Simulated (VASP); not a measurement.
**ScF3: single point with r2SCAN**

Crystal: ScF3.

```
CELL_PARAMETERS angstrom
4.33345 0.00000 0.00000
0.00000 4.33345 0.00000
0.00000 0.00000 4.17295
ATOMIC_POSITIONS crystal
Sc 0.00000 0.00000 0.00000
F 0.50000 0.00000 0.00000
F 0.00000 0.50000 0.00000
F 0.00000 0.00000 0.50000
```

This cell differs from its parent crystal: strain +0.080 along x and y, +0.040 along z.

```yaml
Program: VASP 6.6.1
Task: single point
Functional: r2SCAN
Potentials_or_basis: VASP PAW PBE potentials, release 64 (Sc_sv, F)
Cutoff: 520 eV
k_mesh: 6 × 6 × 6
Occupations: gaussian, width 0.05 eV
Spin: no spin polarisation
```

- Pressure: -11.4 GPa
- Band gap on the k mesh: 5.83 eV, indirect (least direct gap 6.22 eV)

Stress tensor (GPa, compression positive):
```
-13.07   0.00   0.00
  0.00 -13.07   0.00
  0.00   0.00  -8.05
```

Levels at points of the mesh, in eV from the valence-band top:
```
           k point  band 12  band 13  band 14  band 15  band 16  band 17  band 18  band 19  band 20  band 21
(0.00, 0.00, 0.00)    -0.82    -0.50    -0.42    -0.42    -0.39     5.83     5.83     5.83     6.73     6.88
(0.50, 0.00, 0.00)    -0.81    -0.77    -0.76    -0.59    -0.44     5.85     6.36     6.36     6.86     7.86
(0.50, 0.50, 0.00)    -1.18    -1.18    -0.74    -0.74     0.00     6.37     6.37     6.79     7.46     8.84
(0.00, 0.00, 0.50)    -1.36    -0.88    -0.49    -0.41    -0.41     5.86     6.50     6.50     6.76     7.96
(0.50, 0.00, 0.50)    -1.35    -0.75    -0.67    -0.64    -0.18     6.39     6.52     6.90     7.27     9.13
(0.50, 0.50, 0.50)    -1.94    -1.53    -0.17    -0.17     0.00     6.81     6.92     6.92     8.84     9.22
```

It took 2.3 min on 1 thread of AMD EPYC 9R14 (Zen 4), on a shared host, peak memory 0.2 GiB.

Caveat: the cell differs from its parent crystal (strain +0.080 along x and y, +0.040 along z); the PAW data sets were made with another functional, which shifts forces and pressure a little. A k mesh can miss the band edges.
